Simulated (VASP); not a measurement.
# HfNi2 (Fd-3m) in VASP: notebook

The runs below take HfNi2 through single point, with r2SCAN.

Program: VASP 6.6.1. These are calculated values, not measurements. Logs are shortened: lines on timing, memory, paths and dates and some standing lists are left out, and cuts for length are marked.

## Step 1: The cell of the first run

It takes space group Fd-3m (No. 227, cubic). The conventional cell has a = 6.578 Å, b = 6.578 Å, c = 6.578 Å, α = 90.00°, β = 90.00°, γ = 90.00°. Within 3.6 Å of Hf (site symmetry -43m) lie 12 Ni at 2.73 Å and 4 Hf at 2.85 Å. Ni (site symmetry -3m) has 6 Ni at 2.33 Å and 6 Hf at 2.73 Å within 3.1 Å.

## Step 2: Single point, r2SCAN (11.86 Å³/atom)

The input, POSCAR:

```
HfNi2
1.0
    0.0000000000      3.2891542871      3.2891542871
    3.2891542871      0.0000000000      3.2891542871
    3.2891542871      3.2891542871      0.0000000000
Hf Ni
2 4
Direct
    0.5000000000      0.5000000000      0.5000000000
    0.7500000000      0.7500000000      0.7500000000
    0.1250000000      0.1250000000      0.1250000000
    0.6250000000      0.1250000000      0.1250000000
    0.1250000000      0.1250000000      0.6250000000
    0.1250000000      0.6250000000      0.1250000000
```

The input, INCAR.step1:

```
SYSTEM = HfNi2
PREC     = Accurate       ! precision mode
ENCUT    = 520            ! plane-wave cutoff, eV
ISMEAR   = 0              ! smearing method
SIGMA    = 0.1            ! smearing width, eV
LREAL    = .FALSE.        ! projectors in reciprocal space
LASPH    = .TRUE.         ! aspherical terms in the spheres
NELM     = 100            ! most SCF steps
NBANDS   = 39             ! bands
GGA      = PE             ! functional
ALGO     = Normal         ! electronic algorithm
EDIFF    = 1E-4           ! SCF threshold, eV
LWAVE    = .TRUE.         ! write WAVECAR
LCHARG   = .FALSE.        ! write CHGCAR
```

The input, INCAR.step2:

```
SYSTEM = HfNi2
PREC     = Accurate       ! precision mode
ENCUT    = 520            ! plane-wave cutoff, eV
EDIFF    = 1E-6           ! SCF threshold, eV
ISMEAR   = 0              ! smearing method
SIGMA    = 0.1            ! smearing width, eV
LREAL    = .FALSE.        ! projectors in reciprocal space
LASPH    = .TRUE.         ! aspherical terms in the spheres
NELM     = 100            ! most SCF steps
ALGO     = Normal         ! electronic algorithm
ISIF     = 2              ! what is computed and relaxed
LWAVE    = .FALSE.        ! write WAVECAR
LCHARG   = .FALSE.        ! write CHGCAR
METAGGA  = R2SCAN         ! meta-GGA
LMIXTAU  = .TRUE.       
NBANDS   = 39             ! bands
ISTART   = 1
```

The input, KPOINTS:

```
regular mesh
0
G
  10 10 10
  0 0 0
```

Potentials or basis: VASP PAW PBE potentials, release 64 (Hf_pv, Ni).

On the command line:

```console
$ cat potpaw_PBE.64/Hf_pv/POTCAR potpaw_PBE.64/Ni/POTCAR > POTCAR
$ cp INCAR.step1 INCAR
$ mpirun -np 1 vasp_std > vasp.out
$ cp INCAR.step2 INCAR
$ mpirun -np 1 vasp_std > vasp.out
```

OUTCAR:

```text
SYSTEM = HfNi2
   PREC = Accurate
   ENCUT = 520
   EDIFF = 1E-6
   ISMEAR = 0
   LREAL = .FALSE.
   LASPH = .TRUE.
   NELM = 100
   ISIF = 2
   METAGGA = R2SCAN
   ISTART = 1

 ion  position               nearest neighbor table
   1  0.500  0.500  0.500-   3 2.73   5 2.73   6 2.73   3 2.73   4 2.73   5 2.73   3 2.73   4 2.73
                             6 2.73   4 2.73   5 2.73   6 2.73   2 2.85   2 2.85   2 2.85   2 2.85
   2  0.750  0.750  0.750-   4 2.73   5 2.73   6 2.73   3 2.73   4 2.73   6 2.73   3 2.73   4 2.73
                             5 2.73   3 2.73   5 2.73   6 2.73   1 2.85   1 2.85   1 2.85   1 2.85
   3  0.125  0.125  0.125-   4 2.33   5 2.33   6 2.33   5 2.33   6 2.33   4 2.33   1 2.73   2 2.73
                             1 2.73   2 2.73   1 2.73   2 2.73
   4  0.625  0.125  0.125-   3 2.33   5 2.33   6 2.33   3 2.33   5 2.33   6 2.33   2 2.73   1 2.73
                             1 2.73   2 2.73   2 2.73   1 2.73
   5  0.125  0.125  0.625-   3 2.33   3 2.33   4 2.33   6 2.33   6 2.33   4 2.33   1 2.73   2 2.73
                             1 2.73   2 2.73   1 2.73   2 2.73
   6  0.125  0.625  0.125-   3 2.33   5 2.33   3 2.33   4 2.33   5 2.33   4 2.33   2 2.73   1 2.73
                             2 2.73   2 2.73   1 2.73   1 2.73

  LATTYP: Found a face centered cubic cell.
 ALAT       =     6.5783085742

  Lattice vectors:

 A1 = (   0.0000000000,   3.2891542871,   3.2891542871)
 A2 = (   3.2891542871,   0.0000000000,   3.2891542871)
 A3 = (   3.2891542871,   3.2891542871,   0.0000000000)

Analysis of symmetry for initial positions (statically):
=====================================================================
 Subroutine PRICEL returns:
 Original cell was already a primitive cell.

 Routine SETGRP: Setting up the symmetry group for a
 face centered cubic supercell.

 Subroutine GETGRP returns: Found 48 space group operations
 (whereof 24 operations were pure point group operations)
 out of a pool of 48 trial point group operations.

The static configuration has the point symmetry T_d .
 The point group associated with its full space group is O_h .

Analysis of symmetry for dynamics (positions and initial velocities):
=====================================================================
 Subroutine PRICEL returns:
 Original cell was already a primitive cell.

 Routine SETGRP: Setting up the symmetry group for a
 face centered cubic supercell.

 Subroutine GETGRP returns: Found 48 space group operations
 (whereof 24 operations were pure point group operations)
 out of a pool of 48 trial point group operations.

The dynamic configuration has the point symmetry T_d .
 The point group associated with its full space group is O_h .

 Subroutine INISYM returns: Found 48 space group operations
[... 106 lines left out ...]
   LREAL  =      F    real-space projection
   EDIFFG = 0.1E-04   stopping-criterion for IOM
   NSW    =      0    number of steps for IOM
   IBRION =     -1    ionic relax: 0-MD 1-quasi-New 2-CG
   NFREE  =      0    steps in history (QN), initial steepest desc. (CG)
   ISIF   =      2    stress and relaxation
   ISYM   =      2    0-nonsym 1-usesym 2-fastsym
   POTIM  = 0.5000    time-step for ionic-motion
   TEBEG  =    0.0;   TEEND  =   0.0 temperature during run
   PSTRESS=    0.0 pullay stress
   NELECT =      60.0000    total number of electrons
   NUPDOWN=      -1.0000    fix difference up-down
   EMIN   =  10.00;   EMAX   =-10.00  energy-range for DOS
   EFERMI =   0.00;   METHOD = LEGACY
   ISMEAR =     0;   SIGMA  =   0.10  broadening in eV -4-tet -1-fermi 0-gaus
   EFERMI_NEDOS =   21; number of points for ismear=-14 and -15
   IALGO  =     38    algorithm
   IMIX   =      4    mixing-type and parameters
     AMIX     =   0.40;   BMIX     =  1.00
     AMIX_MAG =   1.60;   BMIX_MAG =  1.00
  volume/ion in A,a.u.               =      11.86        80.04
  Fermi-wavevector in a.u.,A,eV,Ry     =   1.546551  2.922558 32.542700  2.391821
  Thomas-Fermi vector in A             =   2.651771
   LORBIT       =      0    0 simple, 1 ext, 2 COOP (PROOUT), +10 PAW based schemes
   METAGGA = R2SCAN    functional components
   LHFCALC =     F    Hartree Fock is set to
   AEXX    =    0.0000 exact exchange contribution
   IVDW    =     0    specifies the selected vdW correction
   LEPSILON=     F    determine dielectric tensor
   LRPA    =     F    only Hartree local field effects (RPA)
 non-spin polarized calculation
 Gauss-broadening in eV      SIGMA  =   0.10
  energy-cutoff  :      520.00
  volume of cell :       71.17
 maximum number of plane-waves:      1936
   NGX = 17   NGY = 17   NGZ = 17

 number of electron      59.9999999 magnetization

 Free energy of the ion-electron system (eV)
  ---------------------------------------------------
  ext. energy  EPLUGINS =         0.00000000
  ---------------------------------------------------
  free energy    TOTEN  =      -140.04588594 eV

  energy without entropy =     -140.02747888  energy(sigma->0) =     -140.03668241

 E-fermi :   9.5228     XC(G=0): -14.6575

 val. band max:        9.5205912354   @ k =  -0.3000   0.3000   0.0000
 cond. band min:       9.5352552985   @ k =   0.5000   0.1000   0.0000
 fundamental gap:      0.0146640631
 Fermi energy:         9.5228428815

 k-point     1 :       0.0000    0.0000    0.0000
  band No.  band energies     occupation
      1     -22.4976      2.00000
      2     -22.4976      2.00000
      3     -22.4976      2.00000
      4     -21.9222      2.00000
      5     -21.9221      2.00000
      6     -21.9221      2.00000
[... 997 lines left out ...]
     38      14.6981      0.00000
     39      15.2160      0.00000

 [... further k-points ...]
[... 5 lines left out ...]
  --------------------------------------------------------------------------------------
  -------------------------------------------------------------------------------------
  Total       14.0332868     14.0332868     14.0332868      0.0000000     -0.0000000     -0.0000000
  in kB      315.9273692    315.9273692    315.9273692      0.0000000     -0.0000000     -0.0000000
  external PRESSURE =     315.9273692 kB  Pullay stress =       0.0000000 kB

 VOLUME and BASIS-vectors are now :
 -----------------------------------------------------------------------------
  energy-cutoff  :      520.00
  volume of cell :       71.17
      direct lattice vectors                 reciprocal lattice vectors
     0.000000000  3.289154287  3.289154287    -0.152014760  0.152014760  0.152014760
     3.289154287  0.000000000  3.289154287     0.152014760 -0.152014760  0.152014760
     3.289154287  3.289154287  0.000000000     0.152014760  0.152014760 -0.152014760

 POSITION                                       TOTAL-FORCE (eV/Angst)
 -----------------------------------------------------------------------------------
      3.28915      3.28915      3.28915         0.000000      0.000000      0.000000
      4.93373      4.93373      4.93373        -0.000000     -0.000000     -0.000000
      0.82229      0.82229      0.82229         0.000000     -0.000000     -0.000000
      0.82229      2.46687      2.46687         0.000000     -0.000000     -0.000000
      2.46687      2.46687      0.82229         0.000000     -0.000000     -0.000000
      2.46687      0.82229      2.46687         0.000000     -0.000000     -0.000000
 -----------------------------------------------------------------------------------
    total drift:                                0.000000      0.000000      0.000000

  FREE ENERGIE OF THE ION-ELECTRON SYSTEM (eV)
  ---------------------------------------------------
  free  energy   TOTEN  =      -140.0458859371 eV

  energy  without entropy=     -140.0274788787  energy(sigma->0) =     -140.03668241
```

OSZICAR.step1:

```text
N       E                     dE             d eps       ncg     rms          rms(c)
DAV:   1     0.481112422751E+03    0.48111E+03   -0.27981E+04  3666   0.201E+03
DAV:   2    -0.567819104384E+01   -0.48679E+03   -0.46905E+03  3666   0.459E+02
DAV:   3    -0.486038674006E+02   -0.42926E+02   -0.39922E+02  4177   0.146E+02
DAV:   4    -0.503556669311E+02   -0.17518E+01   -0.17353E+01  4398   0.283E+01
DAV:   5    -0.504180080146E+02   -0.62341E-01   -0.62276E-01  4791   0.487E+00    0.113E+02
DAV:   6    -0.616668004233E+02   -0.11249E+02   -0.10855E+02  4292   0.144E+02    0.375E+01
DAV:   7    -0.497636870332E+02    0.11903E+02   -0.14874E+02  4430   0.124E+02    0.650E+01
DAV:   8    -0.439814270677E+02    0.57823E+01   -0.23315E+01  4619   0.644E+01    0.763E+00
DAV:   9    -0.435928662338E+02    0.38856E+00   -0.24810E+00  4961   0.128E+01    0.596E+00
DAV:  10    -0.434844381360E+02    0.10843E+00   -0.35694E-01  4545   0.346E+00    0.467E+00
DAV:  11    -0.435117694057E+02   -0.27331E-01   -0.64522E-01  5184   0.416E+00    0.313E+00
DAV:  12    -0.434187929761E+02    0.92976E-01   -0.18842E-01  4928   0.268E+00    0.284E+00
DAV:  13    -0.434139283609E+02    0.48646E-02   -0.55287E-02  4426   0.179E+00    0.880E-01
DAV:  14    -0.434147713168E+02   -0.84296E-03   -0.26146E-03  5349   0.340E-01    0.919E-01
DAV:  15    -0.434130617094E+02    0.17096E-02   -0.29514E-03  4734   0.623E-01    0.501E-01
DAV:  16    -0.434130156575E+02    0.46052E-04   -0.20426E-04  2811   0.108E-01
   1 F= -.43413016E+02 E0= -.43402462E+02  d E =-.211063E-01
```

Run time: 11 min. Hardware: 1 thread of Intel Xeon 8259CL, shared host; peak memory 0.26 GiB.

What came out:

| Property | Result |
| --- | --- |
| Free energy | -140.0459 eV |
| Pressure | 31.6 GPa |
| Band gap on the k mesh | zero (bands 30 and 31 overlap by 0.38 eV) |

Caveat: the cell stands under pressure; the PAW data sets were made with another functional, which shifts forces and pressure a little; spin-orbit coupling is left out, which moves the levels of the heavy elements.

## Step 3: Single point, r2SCAN (12.27 Å³/atom)

This run uses another cell than the first one, of 12.27 Å³/atom.

Changes to POSCAR since step 2:

```diff
@@ -2,5 +2,5 @@
 1.0
-    0.0000000000      3.2891542871      3.2891542871
-    3.2891542871      0.0000000000      3.2891542871
-    3.2891542871      3.2891542871      0.0000000000
+    0.0000000000      3.3261141704      3.3261141704
+    3.3261141704      0.0000000000      3.3261141704
+    3.3261141704      3.3261141704      0.0000000000
 Hf Ni
```

The input, INCAR.step1:

```
ALGO     = Normal         # electronic algorithm
EDIFF    = 1E-4           # SCF threshold, eV
ENCUT    = 520            # plane-wave cutoff, eV
GGA      = PE             # functional
ISMEAR   = 0              # smearing method
LASPH    = True           # aspherical terms in the spheres
LCHARG   = False          # write CHGCAR
LREAL    = False          # projectors in reciprocal space
LWAVE    = True           # write WAVECAR
NBANDS   = 39             # bands
NELM     = 100            # most SCF steps
PREC     = Accurate       # precision mode
SIGMA    = 0.1            # smearing width, eV
```

The input, INCAR.step2:

```
ALGO     = Normal         # electronic algorithm
EDIFF    = 1E-6           # SCF threshold, eV
ENCUT    = 520            # plane-wave cutoff, eV
ISIF     = 2              # what is computed and relaxed
ISMEAR   = 0              # smearing method
ISTART   = 1            
LASPH    = True           # aspherical terms in the spheres
LCHARG   = False          # write CHGCAR
LMIXTAU  = True         
LREAL    = False          # projectors in reciprocal space
LWAVE    = False          # write WAVECAR
METAGGA  = R2SCAN         # meta-GGA
NBANDS   = 39             # bands
NELM     = 100            # most SCF steps
PREC     = Accurate       # precision mode
SIGMA    = 0.1            # smearing width, eV
```

The input, KPOINTS:

```
k-points
0
Gamma
  10 10 10
```

Potentials or basis: VASP PAW PBE potentials, release 64 (Hf_pv, Ni).

On the command line:

```console
$ cat potpaw_PBE.64/Hf_pv/POTCAR potpaw_PBE.64/Ni/POTCAR > POTCAR
$ cp INCAR.step1 INCAR
$ mpirun -np 1 vasp_std > vasp.out
$ cp INCAR.step2 INCAR
$ mpirun -np 1 vasp_std > vasp.out
```

It took 12 min on 1 thread of Intel Xeon 8259CL, shared host; peak memory 0.26 GiB.

The run converged. Its results:

* Free energy: -140.4467 eV
* Pressure: 21.5 GPa
* Band gap on the k mesh: zero (bands 30 and 31 overlap by 0.40 eV)

Levels at points of the mesh, in eV from the Fermi level:
```csv
k point,band 27,band 28,band 29,band 30,band 31,band 32,band 33,band 34
"(0.00, 0.00, 0.00)",-1.15,-1.15,-1.15,-0.24,-0.24,-0.24,0.51,1.22
"(0.50, 0.00, 0.00)",-1.38,-0.24,-0.06,-0.06,0.27,0.78,0.78,0.80
"(0.50, 0.50, 0.00)",-1.48,-1.48,-0.85,-0.85,1.01,1.01,1.56,1.56
```

Caveat: the cell stands under pressure; the PAW data sets were made with another functional, which shifts forces and pressure a little; spin-orbit coupling is left out, which moves the levels of the heavy elements. Spin polarisation is off, so any magnetic state and its effect on volume and gap are missing.

## Step 4: Single point, r2SCAN (14.83 Å³/atom)

This run uses another cell than the first one, of 14.83 Å³/atom.

Changes to POSCAR since step 3:

```diff
@@ -2,5 +2,5 @@
 1.0
-    0.0000000000      3.3261141704      3.3261141704
-    3.3261141704      0.0000000000      3.3261141704
-    3.3261141704      3.3261141704      0.0000000000
+    0.0000000000      3.5431340485      3.5431340485
+    3.5431340485      0.0000000000      3.5431340485
+    3.5431340485      3.5431340485      0.0000000000
 Hf Ni
```

The input, INCAR.step1:

```
PREC = Accurate
ENCUT = 520
ISMEAR = 0
SIGMA = 0.1
LREAL = F
LASPH = T
NELM = 80
NBANDS = 39
GGA = PE
ALGO = Normal
EDIFF = 1E-4
LWAVE = T
LCHARG = F
```

The input, INCAR.step2:

```
PREC = Accurate
ENCUT = 520
EDIFF = 1E-6
ISMEAR = 0
SIGMA = 0.1
LREAL = F
LASPH = T
NELM = 80
ALGO = Normal
ISIF = 2
LWAVE = F
LCHARG = F
METAGGA = R2SCAN
LMIXTAU = T
NBANDS = 39
ISTART = 1
```

The input, KPOINTS:

```
Automatic mesh
0
Gamma
  10 10 10
```

Potentials or basis: VASP PAW PBE potentials, release 64 (Hf_pv, Ni).

On the command line:

```console
$ cat potpaw_PBE.64/Hf_pv/POTCAR potpaw_PBE.64/Ni/POTCAR > POTCAR
$ cp INCAR.step1 INCAR
$ mpirun -np 1 vasp_std > vasp.out
$ cp INCAR.step2 INCAR
$ mpirun -np 1 vasp_std > vasp.out
```

OUTCAR:

```text
PREC = Accurate
   ENCUT = 520
   EDIFF = 1E-6
   ISMEAR = 0
   LREAL = F
   LASPH = T
   NELM = 80
   ISIF = 2
   METAGGA = R2SCAN
   ISTART = 1

 ion  position               nearest neighbor table
   1  0.500  0.500  0.500-   3 2.94   3 2.94   3 2.94   4 2.94   5 2.94   6 2.94   6 2.94   4 2.94
                             6 2.94   5 2.94   4 2.94   5 2.94   2 3.07   2 3.07   2 3.07   2 3.07
   2  0.750  0.750  0.750-   4 2.94   5 2.94   6 2.94   3 2.94   3 2.94   3 2.94   4 2.94   4 2.94
                             5 2.94   6 2.94   5 2.94   6 2.94   1 3.07   1 3.07   1 3.07   1 3.07
   3  0.125  0.125  0.125-   4 2.51   5 2.51   6 2.51   5 2.51   6 2.51   4 2.51   1 2.94   2 2.94
                             1 2.94   2 2.94   1 2.94   2 2.94
[... 1225 lines left out ...]
  in kB     -153.7224870   -153.7224870   -153.7224870      0.0000000      0.0000000      0.0000000
  external PRESSURE =    -153.7224870 kB  Pullay stress =       0.0000000 kB

 VOLUME and BASIS-vectors are now :
 -----------------------------------------------------------------------------
  energy-cutoff  :      520.00
  volume of cell :       88.96
      direct lattice vectors                 reciprocal lattice vectors
     0.000000000  3.543134048  3.543134048    -0.141118003  0.141118003  0.141118003
     3.543134048  0.000000000  3.543134048     0.141118003 -0.141118003  0.141118003
     3.543134048  3.543134048  0.000000000     0.141118003  0.141118003 -0.141118003

 POSITION                                       TOTAL-FORCE (eV/Angst)
 -----------------------------------------------------------------------------------
      3.54313      3.54313      3.54313        -0.000000     -0.000000     -0.000000
      5.31470      5.31470      5.31470         0.000000      0.000000      0.000000
      0.88578      0.88578      0.88578        -0.000000     -0.000000     -0.000000
      0.88578      2.65735      2.65735        -0.000000     -0.000000     -0.000000
      2.65735      2.65735      0.88578        -0.000000     -0.000000     -0.000000
      2.65735      0.88578      2.65735        -0.000000     -0.000000     -0.000000
 -----------------------------------------------------------------------------------
    total drift:                                0.000000      0.000000      0.000000

  FREE ENERGIE OF THE ION-ELECTRON SYSTEM (eV)
  ---------------------------------------------------
  free  energy   TOTEN  =      -140.4508887237 eV

  energy  without entropy=     -140.4356403689  energy(sigma->0) =     -140.44326455
```

OUTCAR.step1:

```text
PREC = Accurate
   ENCUT = 520
   ISMEAR = 0
   LREAL = F
[... 1253 lines left out ...]
      0.88578      0.88578      0.88578         0.000000      0.000000      0.000000
      0.88578      2.65735      2.65735         0.000000      0.000000     -0.000000
      2.65735      2.65735      0.88578         0.000000      0.000000      0.000000
      2.65735      0.88578      2.65735         0.000000      0.000000     -0.000000
 -----------------------------------------------------------------------------------
    total drift:                                0.000000      0.000000      0.000000

  FREE ENERGIE OF THE ION-ELECTRON SYSTEM (eV)
  ---------------------------------------------------
  free  energy   TOTEN  =       -44.4206884867 eV

  energy  without entropy=      -44.4025147284  energy(sigma->0) =      -44.41160161
```

Run time: 15 min. Hardware: 1 thread of Intel Xeon 8259CL, shared host; peak memory 0.31 GiB.

Results:

* Free energy: -140.4509 eV
* Pressure: -15.4 GPa
* Band gap on the k mesh: zero (bands 30 and 31 overlap by 0.45 eV)

Caveat: the cell stands under tension; the PAW data sets were made with another functional, which shifts forces and pressure a little; spin-orbit coupling is left out, which moves the levels of the heavy elements. Spin polarisation is off, so any magnetic state and its effect on volume and gap are missing.

## Step 5: The runs side by side

| cell | gap on the mesh (eV) | pressure (GPa) |
| --- | --- | --- |
| a = 4.652 Å, angles 60.0°, 6 atoms | none | 31.6 |
| a = 4.704 Å, angles 60.0°, 6 atoms | none | 21.5 |
| a = 5.011 Å, angles 60.0°, 6 atoms | none | -15.4 |

Alike in all rows: task single point; level r2SCAN; potentials or basis VASP PAW PBE potentials, release 64 (Hf_pv, Ni); no spin polarisation; k mesh 10 × 10 × 10; cutoff (eV) 520; smearing gaussian 0.1 eV.

Caveats: the PAW data sets were made with another functional, which shifts forces and pressure a little; spin-orbit coupling is left out, which moves the levels of the heavy elements; the cell stands under pressure (at least some runs); the cell stands under tension (at least some runs).

Total energies depend on the potentials used, so only differences within one code and one set of settings carry meaning.
